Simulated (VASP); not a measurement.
## PtS2: pressure against volume, fitted and tested on a withheld row

System: PtS2, 1 Pt and 2 S in the cell, space group P-3m1. From the study “A VASP study of PtS2 (r2SCAN + rVV10): structure first, properties next”.

Method: r2SCAN with rVV10; plane waves and PAW (Pt, S) (VASP 6.6.1). Settings shared by all rows: PAW datasets (Pt, S), PAW release PBE 64, 7×7×5 k-mesh, ENCUT 400 eV, ISMEAR 0, SIGMA 0.05 eV. Spin-orbit coupling is left out, and with elements this heavy it would split and shift bands near the edges, and it can change the kind of a small gap. No search among competing phases was made, and a listed structure need not be the one stable at ambient conditions. All values are for a static lattice at zero temperature.

Each row is one run; the cell is scaled evenly and the fractional positions agree within 0.0002.

The table, with one value held back:

```csv
volume (Å³/atom),pressure (GPa)
17.534,10.39
17.907,6.51
18.28,?
18.653,0.00
19.026,-2.73
19.399,-5.18
19.772,-7.35
```

Fit the rows given and predict the pressure at volume = 18.28 Å³/atom.

**Law.** The bulk modulus is B = −dP/d ln V, and it changes with volume, so the pressure is fitted as a parabola in u = ln(V/18.653). In symbols, P = c0 + c1 u + c2 u², with pressure in GPa.

**Fit.** Least squares on 6 rows gives c0 = 0.0055542, c1 = -146.11 and c2 = 345.645.

```csv
volume (Å³/atom),u,computed,fit,computed − fit
17.534,-0.061865,10.39,10.368,0.022
17.907,-0.040815,6.51,6.545,-0.035
18.653,0,0.00,0.006,-0.006
19.026,0.019799,-2.73,-2.752,0.022
19.399,0.039215,-5.18,-5.193,0.013
19.772,0.05826,-7.35,-7.334,-0.016
```

At V = 18.653, where u = 0, the slope gives B = −dP/d ln V = 146 GPa. The fit crosses zero pressure at u = 3.8e-5, V = 18.65 Å³/atom.

Shape and fractional positions are held, so this modulus can lie above that of a cell free to relax.

**Prediction.** At volume = 18.28 Å³/atom, u = -0.020199, so the law predicts 3.098 GPa. The computed value is 3.07 GPa, 0.028 below the prediction (0.9 % of it). The row lies between fitted rows, so this is an interpolation. The miss is 1.3 times the rms residual of the fit, 0.021.

Wall times in the study that this comes from, which may hold more runs than are used here (VASP, SCF, r2SCAN+rVV10, PtS2, 3 atoms, k-mesh 7×7×5, cutoff 400 eV): 6 runs, 45 to 49 s each, on 2 MPI ranks of AMD EPYC 9R14 (Zen 4), shared host.

[Lines on the potential files, build, host, timing and source positions are cut from VASP's logs without a mark.]

[Logs are printed without paths, hosts, clocks, repeated set-up lines and the standing remarks that a program may print on its own settings, such as how far it seeks lower states.]

[Hosts, paths, dates, database ids (printed as entryN), source tags and the programs' standing remarks are cut or masked in the printed files.]

[A measured line is paired with the nearest computed mode of its activity, which favours agreement.]

[In band tables of VASP the shares of atoms and orbitals are scaled to a sum of 1 inside the atoms' spheres.]
